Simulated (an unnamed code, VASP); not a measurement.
# In32O49 (start site: O_i (6-fold void)): VASP beside the unnamed code

One calculation is typed for both programs; each brings its own data sets. How far apart do they land? The cell is taken from a series of runs on this material, whose earlier steps may have relaxed, scaled, displaced or heated it; both programs get it as it stands.

Program: the unnamed code. Level of theory: plane waves, with VASP 6.6.1 beside it; r2SCAN. Results are calculated unless marked as measured.

## 1. The structure

The cell holds 81 atoms: 32 In and 49 O. Its edges and angles: a = 11.607 Å, b = 11.607 Å, c = 11.607 Å, α = 56.7°, β = 56.7°, γ = 56.7°. It derives from In2O3 (In2O3 (R-3c)). Nearest the centre at fractional (0.267, 0.221, 0.262): O81 at 1.61 Å, In1 at 2.09 Å, O35 at 2.12 Å, O36 at 2.18 Å, In3 at 2.26 Å, O38 at 2.30 Å, O37 at 2.53 Å, O33 at 2.58 Å.

Coordinates:

```xyz
81
Lattice="5.5087 3.1804 9.7090 -5.5087 3.1804 9.7090 0.0000 -6.3609 9.7090" Properties=species:S:1:pos:R:3 pbc="T T T"
In    0.0161   -0.0043    9.3583
In   -0.0245    0.0158   12.4613
In   -0.1368   -0.2199    5.0569
In   -0.0056   -0.0244    2.0206
In   -0.0621   -3.1278   14.1150
In   -0.0417   -3.1152   17.4660
In   -0.0220   -3.1682   10.0583
In   -0.0164   -3.1952    6.9501
In   -2.7592    1.5629   14.2298
In   -2.7545    1.5649   17.3526
In   -2.7519    1.5772   10.0701
In   -2.7355    1.5574    6.9366
In   -2.7821   -1.5763   19.1210
In   -2.7846   -1.6207   22.2235
In   -2.7567   -1.6102   14.9329
In   -2.7689   -1.5968   11.7987
In    2.6584    1.5271   14.2156
In    2.7394    1.5637   17.3398
In    2.7522    1.5672   10.1437
In    2.9854    1.5823    7.1073
In    2.7517   -1.6064   19.0844
In    2.7424   -1.6112   22.2055
In    2.7471   -1.6384   14.9364
In    2.7380   -1.6140   11.8027
In    0.0226    3.1515   19.0936
In   -0.0125    3.1308   22.1971
In   -0.0057    3.1720   14.9232
In   -0.0260    3.1901   11.8148
In    0.0041   -0.0158   23.9515
In    0.0761    0.0361   27.0751
In   -0.0131   -0.0058   19.7829
In   -0.0081   -0.0229   16.6488
O    -2.0078   -0.2302    6.0406
O     1.3691    1.8144    5.6377
O     1.1006   -1.6166    6.0529
O     2.0007    0.1646    8.5457
O    -1.1251    1.5963    8.5311
O    -0.8208   -1.7560    8.4859
O    -1.9437   -3.3666   10.9508
O     0.8058   -1.4154   10.9247
O     1.0954   -4.7654   10.9407
O     1.9083   -3.0123   13.3406
O    -1.1601   -1.5494   13.3505
O    -0.8122   -4.9733   13.3798
O    -4.6817    1.3829   10.9367
O    -1.9579    3.3497   10.9484
O    -1.6390   -0.0171   10.9206
O    -0.8358    1.7625   13.3653
O    -3.9240    3.1080   13.3303
O    -3.5958   -0.1980   13.3680
O    -4.6701   -1.7667   15.8002
O    -1.9434    0.1547   15.7910
O    -1.5644   -3.2273   15.7755
O    -0.8589   -1.3752   18.2314
O    -3.8897   -0.0007   18.2168
O    -3.5191   -3.3515   18.2119
O     0.7985    1.4241   10.9323
O     3.5531    3.3567   10.9362
O     3.8721   -0.0401   10.9367
O     4.5698    1.7016   13.2526
O     1.6078    3.1664   13.3519
O     1.8815   -0.2334   13.3701
O     0.7963   -1.8641   15.8065
O     3.5561    0.1455   15.7760
O     3.9306   -3.1631   15.8325
O     4.6906   -1.4149   18.2300
O     1.6244   -0.0361   18.1995
O     1.9313   -3.3897   18.2017
O    -1.9313    2.9935   15.8203
O     0.8240    4.9288   15.8059
O     1.0844    1.5557   15.7819
O     1.9488    3.3388   18.2083
O    -1.0306    4.8294   18.3292
O    -0.8111    1.4094   18.2139
O    -1.9461   -0.1945   20.6609
O     0.8140    1.7407   20.6450
O     1.1065   -1.6058   20.6305
O     1.9467    0.1502   23.0909
O    -1.1377    1.5566   23.0828
O    -0.8493   -1.7728   23.0960
O     0.4753    1.2900    6.5280
```

## 2. The unnamed code: single point, r2SCAN

The unnamed code runs on its PAW soft_1 files.

With cell and atoms fixed, the geometry can't cause a difference; cores, projectors, grids and the points listed under the comparison can.

The input, input.yaml:

```yaml
crystal:
  checkpoint: "../qp1_M1.relax.run"
  host: checkpoint
basis:
  ecutwfc: 500
  xc_grid: 2
hamiltonian:
  xc: r2scan
  pseudopotentials: { kind: paw, paw: { folder: soft_1 } }
kpoints:
  mp_grid: { grid: [2, 2, 2], shift: [0.5, 0.5, 0.5] }
scf:
  occupations: { method: fermi_dirac, width: 0.01 }
  max_iter: 80
output:
  forces: true
  eigenvalues: true
  charged_corrections: { defect_position: [0.266581, 0.22134, 0.262079] }
checkpoint:
  read: "../qp1_M1.relax.run"
  write: "../qp1_M1.point_neutral.run"
  compress: false
  write_wavefunctions: false
  write_every: 100000
```

On the command line:

```
$ dft run input.yaml --threads 32 --pin off --max-ram 56524MiB --backend cuda --events-out ev --progress --plain --runs-dir out --max-vram 78GiB
```

Numbers of over 12 decimals in the logs are rounded to 6 here.

The log of the run:

```text
Warning: checkpoint.read: spin treatment differs: saved collinear, current unpolarized; the saved charge density seeds this run and the saved magnetisation is not carried: this deck is unpolarised; the saved density holds an absolute magnetisation of 1.1e0 μB; saved orbitals and DFT+U occupations are not carried; the saved kinetic-energy density and PAW projector densities are carried summed over spin
checkpoint.read: the saved state was converged at a total charge of 1 e, and this run's is 0 e: a saved density that it takes is scaled to its electron count
crystal.checkpoint: the structure is that of <dir>, a `relax` run, at its step 24: its result, under r2scan at a charge of 1 e; 81 atoms read, 0 with a starting moment; this deck's charge is 0 e; crystal.structure_sha256 for this input is
Engine: dft, aarch64-unknown-linux-gnu
Pseudopotentials: kind: paw
Pseudopotential: In, paw, valence charge 13, recommended cutoff 500 eV (meta_gga), soft_1/In.paw
Pseudopotential: O, paw, valence charge 6, recommended cutoff 500 eV (meta_gga), soft_1/O.paw
Functional definition: r2SCAN
  parameter k0 = 0.174
  parameter k1 = 0.065
  parameter a1 = 4.9479
  exchange = r2scan_x(k0 = k0, k1 = k1, a1 = a1)
  correlation = r2scan_c
[...]
Crystal: 81 atoms, lattice volume = 1020.616 Å³
Basis set: ecut = 500 eV, 25859 PW (Γ), exchange–correlation on 180×180×180 points (8 copies of the dense FFT grid, shifted against one another)
Bands: 436, of which v1, the nominal top of the filled ones, is band 355 counted from 1 (354 counted from 0)
Symmetry: 1 space group operations
Space group: P1 (ITA 1), of the structure as read, at distance tolerance 1.0e-4 Å
k-points: 4 of 8 (time reversal used)
Non-local potential: In, projectors of the file, l = 0: 2, l = 1: 2, l = 2: 2, l = 3: 1
Non-local potential: O, projectors of the file, l = 0: 2, l = 1: 2, l = 2: 1
PAW form: soft (Blöchl's): semilocal exchange-correlation on the pseudo side does not see the compensation charge
PAW frozen core: In, regenerated for the run's functional (the file was generated under x = pbe(κ = 0.804, μ = 0.219515), c = pbe(β = 0.066725))
PAW frozen core: O, regenerated for the run's functional (the file was generated under x = pbe(κ = 0.804, μ = 0.219515), c = pbe(β = 0.066725))
PAW one-centre angular grid: In, 590 points (default); XC on 160 Gauss nodes
PAW one-centre angular grid: O, 302 points (default); XC on 160 Gauss nodes
Initial density: read from a saved state, or passed on in memory by an earlier SCF of this step, an earlier step, the calling program or the single point that the run made first
Initial wavefunctions: pseudopotential atomic-orbital guess
[...]
Functional: x = r2scan, c = r2scan; τ floored in thin density (d = 2e-4 eV/Å³)
iter 1 solved again at ethr=5.06e-4 eV; its pass at ethr=3.10e-3 eV (dr2=3.59e0 eV) is discarded
SCF iter   1: F=—  HF=-207457.961289 eV  |F-HF|=—  |Δ(HF+E_count)|=         —  Δρ=1.46e-2  dr2=3.59e0  dr2_τ=1.01e-1  ethr=5.06e-4  ⟨swp⟩=2.8  Hψ=8866  notcnv=0
preconditioner: auto → Resta (q_TF=auto, 2.568 Å⁻¹)  ε∞=4.2  [insulator: Δε(μ)=2.173 eV  Ē_g=17.261 eV  σ=0.010 eV  W_gap=1.00  n_scr=294 (ndim 8)  ℏωp=31.0 eV  f_vac=0.021  D(μ)=0.00/eV (n_scr^D=0)  ε∞_Penn≈4.2]
SCF iter   2: F=—  HF=-207457.036966 eV  |F-HF|=—  |Δ(HF+E_count)|=   9.24e-1  Δρ=5.96e-3  dr2=6.35e-1  dr2_τ=2.93e-2  ethr=5.06e-4  ⟨swp⟩=5.8  Hψ=3760  notcnv=0
[...]
SCF iter   4: F=—  HF=-207456.842557 eV  |F-HF|=—  |Δ(HF+E_count)|=   2.05e-2  Δρ=1.14e-3  dr2=1.09e-2  dr2_τ=1.45e-3  ethr=1.39e-5  ⟨swp⟩=2.0  Hψ=3352  notcnv=0  defer=192
automatic band count: iteration 4 solves 412 bands in place of 436: the levels show a gap, and the empty bands left out lie too high to hold charge; the band table lists the bands solved (type scf.n_extra_bands for more)
SCF iter   5: F=—  HF=-207456.843870 eV  |F-HF|=—  |Δ(HF+E_count)|=   1.31e-3  Δρ=3.97e-4  dr2=1.26e-3  dr2_τ=1.41e-4  ethr=1.53e-6  ⟨swp⟩=2.0  Hψ=2912  notcnv=0  defer=192
SCF iter   6: F=—  HF=-207456.846729 eV  |F-HF|=—  |Δ(HF+E_count)|=   2.86e-3  Δρ=1.74e-4  dr2=2.60e-4  dr2_τ=2.80e-5  ethr=1.77e-7  ⟨swp⟩=2.0  Hψ=2876  notcnv=0  defer=192
[...]
SCF 1 converged in 10 iterations: F = -207456.844678 eV  dr2 = 2.87e-8
[...]
SCF converged after 10 iterations
[...]
k-point 3: bands = ["-13.1977", "-9.8715", "-9.7866", "-9.7081", "-9.6495", "-9.6211", "-9.5480", "-9.4881", "-9.4517", "-9.4128", "-9.3935", "-9.3879", "-9.3234", "-9.2961", "-9.2392", "-9.2187", "-9.2062", "-9.1852", "-9.1688", "-9.1570", "-9.1512", "-9.1476", "-9.1129", "-9.1077", "-9.1028", "-9.0879", "-9.0776", "-9.0677", "-9.0458", "-9.0340", "-9.0270", "-9.0145", "-8.9993", "-8.9967", "-8.9816", "-8.9710", " [...]
```

Run time: 3.3 s. Hardware: 1 × NVIDIA GB200 (shared by up to 2 runs) with 32 threads of Arm Neoverse V2, shared host; peak memory 1.5 GiB.

## 3. VASP: single point, r2SCAN

The same cell, functional, mesh and smearing now go to VASP, with its own data sets.

Lines of VASP's logs that name or quote its potential files are left out.

The input, INCAR:

```
SYSTEM = In32O49
PREC = Accurate
ENCUT = 580
EDIFF = 1E-06
NELM = 120
ISMEAR = -1
SIGMA = 0.01
LREAL = Auto
ALGO = Normal
METAGGA = R2SCAN
LASPH = .TRUE.
NBANDS = 411
LORBIT = 11
LWAVE = .FALSE.
LCHARG = .FALSE.
ISIF = 2
ISYM = 0
GGA_COMPAT = .FALSE.
EFERMI = MIDGAP
LMIXTAU = .TRUE.
```

The input, POSCAR:

```
In32O49
1.0
    5.5086956413      3.1804469446      9.7089924256
   -5.5086956413      3.1804469446      9.7089924256
    0.0000000000     -6.3608937895      9.7089924583
In O
32 49
Direct
    0.3225315123      0.3196030509      0.3217470012
    0.4264336549      0.4308728880      0.4261710318
    0.1496821410      0.1745091678      0.1966604468
    0.0675868250      0.0685995947      0.0719306211
    0.3150622483      0.3263276503      0.8124156954
    0.4326115874      0.4401877974      0.9261495951
    0.1773046702      0.1812926488      0.6773786692
    0.0696839049      0.0726665796      0.5734902402
    0.3199999831      0.8208848714      0.3247446705
    0.4277463219      0.9277779067      0.4317469333
    0.1786009668      0.6781614240      0.1804272925
    0.0714728197      0.5680493703      0.0749247117
    0.3213458931      0.8263845656      0.8216763277
    0.4253092653      0.9308039954      0.9328473166
    0.1780876544      0.6785227266      0.6814425703
    0.0700820965      0.5727209527      0.5724324204
    0.8093696397      0.3267941356      0.3280046698
    0.9259052299      0.4286099226      0.4314336078
    0.6801892285      0.1805817594      0.1839990568
    0.5978986322      0.0559566053      0.0781769290
    0.8207918841      0.3212735635      0.8235774935
    0.9268558096      0.4290200031      0.9312284127
    0.6762940562      0.1776009827      0.6845136374
    0.5691561053      0.0721182856      0.5743700111
    0.8227333970      0.8186257742      0.3252293990
    0.9250065425      0.9272819588      0.4339555528
    0.6780587212      0.6790953824      0.1798997313
    0.5704398505      0.5751628734      0.0712847848
    0.8218553762      0.8211160830      0.8239635657
    0.9383488950      0.9245412031      0.9257747816
    0.6777031466      0.6800804588      0.6798049492
    0.5696565502      0.5711273756      0.5739933284
    0.0130867767      0.3775653815      0.2315183718
    0.4129008113      0.1643728810      0.0033922826
    0.2229935854      0.0231958074      0.3772428514
    0.4836168210      0.1204238041      0.2761464813
    0.2744278555      0.4786633631      0.1255911004
    0.1248187930      0.2738242525      0.4753815085
    0.0231259354      0.3759715280      0.7288065070
    0.3740381154      0.2277594484      0.5234165720
    0.2253243087      0.0264762800      0.8750669261
    0.4733696026      0.1269494157      0.7737308006
    0.2718622408      0.4824593379      0.6207422841
    0.1250184656      0.2724614707      0.9806024634
    0.0230145647      0.8728840728      0.2305471576
    0.3737088277      0.7291346938      0.0248125711
    0.2252682719      0.5227991131      0.3767227778
    0.4753642531      0.6270861318      0.2741356454
    0.2643617832      0.9766962291      0.1319258651
    0.1222047157      0.7749531586      0.4797102698
    0.0259879783      0.8737607385      0.7276260656
    0.3738571021      0.7266411492      0.5259277476
    0.2304949244      0.5144827472      0.8798534602
    0.4759002282      0.6318245200      0.7700647638
    0.2723437567      0.9784384516      0.6255024189
    0.1302122771      0.7690441092      0.9765250584
    0.5224362579      0.3774825302      0.2260793987
    0.8738631948      0.2288720294      0.0236623637
    0.7248328704      0.0219285630      0.3796858016
    0.9589459064      0.1293837094      0.2766542349
    0.7702627049      0.4784037314      0.1265471685
    0.6175771320      0.2760234129      0.4834860513
    0.5172644006      0.3727121538      0.7380476911
    0.8720276183      0.2264810715      0.5263800322
    0.7345699329      0.0210512712      0.8750875334
    0.9774786354      0.1259956145      0.7741704134
    0.7703848221      0.4754982787      0.6286206216
    0.6225667054      0.2719842726      0.9801725150
    0.5247287870      0.8753124681      0.2294062780
    0.8757347252      0.7261531705      0.0260816122
    0.7217800957      0.5249315204      0.3787797874
    0.9769875236      0.6232146649      0.2752023002
    0.7888179200      0.9759037796      0.1231357749
    0.6255684398      0.7728042448      0.4776117862
    0.5225093826      0.8757793971      0.7297247304
    0.8738899359      0.7261297102      0.5263575254
    0.7245727306      0.5237149899      0.8765950518
    0.9773323989      0.6239467215      0.7770193534
    0.7707995775      0.9773187470      0.6293498244
    0.6229510813      0.7771267945      0.9787428218
    0.3348648859      0.2485821039      0.0889205997
```

The input, KPOINTS:

```
Points of the shifted mesh
8
Reciprocal
 0.2500000000  0.2500000000  0.2500000000 1
 0.2500000000  0.2500000000  0.7500000000 1
 0.2500000000  0.7500000000  0.2500000000 1
 0.2500000000  0.7500000000  0.7500000000 1
 0.7500000000  0.2500000000  0.2500000000 1
 0.7500000000  0.2500000000  0.7500000000 1
 0.7500000000  0.7500000000  0.2500000000 1
 0.7500000000  0.7500000000  0.7500000000 1
```

Potentials, in the order of the species: In_d and O (PBE family, release 64).

On the command line:

```
$ export OMP_NUM_THREADS=4
$ mpirun -np 1 vasp_std
```

The log of the run:

```text
[banner, memory and clock lines left out]
running    1 mpi-ranks, on    1 nodes
[...]
Offloading initialized ...    1 GPUs detected
[...]
|                                                                             |
|               ----> ADVICE to this user running VASP <----                  |
|                                                                             |
|     You enforced a specific xc type in the INCAR file but a different       |
|     [... a line on the potential file left out ...]
|     I HOPE YOU KNOW WHAT YOU ARE DOING!                                     |
|                                                                             |

 LDA part: xc-table for (None), standard interpolation
 POSCAR, INCAR and KPOINTS ok, starting setup
[...]
entering main loop
       N       E                     dE             d eps       ncg     rms          rms(c)
DAV:   1     0.140228337038E+05    0.14023E+05   -0.31012E+05  6576   0.274E+03
DAV:   2     0.297730138635E+04   -0.11046E+05   -0.10701E+05  6576   0.850E+02
DAV:   3    -0.696797824456E+03   -0.36741E+04   -0.34789E+04  6576   0.388E+02
DAV:   4    -0.138011288974E+04   -0.68332E+03   -0.66667E+03  8879   0.161E+02
[...]
DAV:  19    -0.115909807791E+04   -0.31444E-05   -0.10096E-06  3920   0.112E-02    0.101E-02
DAV:  20    -0.115909808012E+04   -0.22106E-05   -0.43396E-06  5232   0.624E-03    0.193E-02
DAV:  21    -0.115909807976E+04    0.36667E-06   -0.72165E-07  3648   0.438E-03
   1 F= -.11590981E+04 E0= -.11590981E+04  d E =-.214640E-04
```

From OUTCAR (step 3):

```text
  FREE ENERGIE OF THE ION-ELECTRON SYSTEM (eV)
  ---------------------------------------------------
  free  energy   TOTEN  =     -1159.0980797557 eV

  energy  without entropy=    -1159.0980582917  energy(sigma->0) =    -1159.09806902
```

The gap is read on the k-mesh alone, so it is an upper bound where the band edges lie off the mesh.

## 4. Differences

Known differences besides the potentials themselves: VASP keeps PBE cores, the unnamed code makes them for the functional; the cutoff is 500 eV in the unnamed code and 580 eV in VASP (PREC = Accurate, projectors in real space). Total energies have different zeros and are not compared.

The two programs side by side:

| quantity | unnamed code | VASP | difference |
| --- | --- | --- | --- |
| gap on the k mesh (eV) | 0.168 | 0.181 | -0.013 |

Forces on 8 of the 81 atoms, those with the largest forces and the largest differences (eV/Å; atoms numbered as in POSCAR):

| atom | unnamed code x, y, z | VASP x, y, z |
| --- | --- | --- |
| In1 | 0.141, 0.303, -0.568 | 0.141, 0.308, -0.599 |
| In3 | 0.878, 1.377, 1.205 | 0.890, 1.381, 1.224 |
| In5 | 0.925, -0.989, 1.078 | 0.933, -1.003, 1.075 |
| In6 | 0.401, -1.297, -1.076 | 0.406, -1.312, -1.074 |
| In20 | -1.631, -0.060, -1.204 | -1.639, -0.061, -1.219 |
| O34 | 2.793, 2.020, -2.474 | 3.108, 2.214, -2.814 |
| O37 | -0.523, -0.127, 0.616 | -0.521, -0.126, 0.619 |
| O81 | -3.131, -1.424, 2.463 | -3.455, -1.604, 2.805 |

The forces differ by 46 meV/Å r.m.s., which is 8.8 % of the r.m.s. force of 0.529 eV/Å (both taken over all components). A gap on the mesh is an upper bound, since the band edges may lie between its points.

## 5. Summary of results

```yaml
r_m_s_force_difference_single_point_r2scan: 8.8 % of the r.m.s. force
```

**Reading.** The r.m.s. force difference is 8.8 % of the r.m.s. force (single point, r2SCAN), beyond the 3 % picked in this series as the mark of a large difference. What causes the difference of the single point, r2SCAN pair stays open here. How closely two codes agree says nothing of how well the functional describes the real material.

[Lines on the potential files, build, host, timing and source positions are cut from VASP's logs without a mark.]

[Logs are printed without paths, hosts, clocks, repeated set-up lines and the standing remarks that a program may print on its own settings, such as how far it seeks lower states.]

[Hosts, paths, dates, database ids (printed as entryN), source tags and the programs' standing remarks are cut or masked in the printed files.]

[VASP runs that did not converge can be left out without a line of their own.]
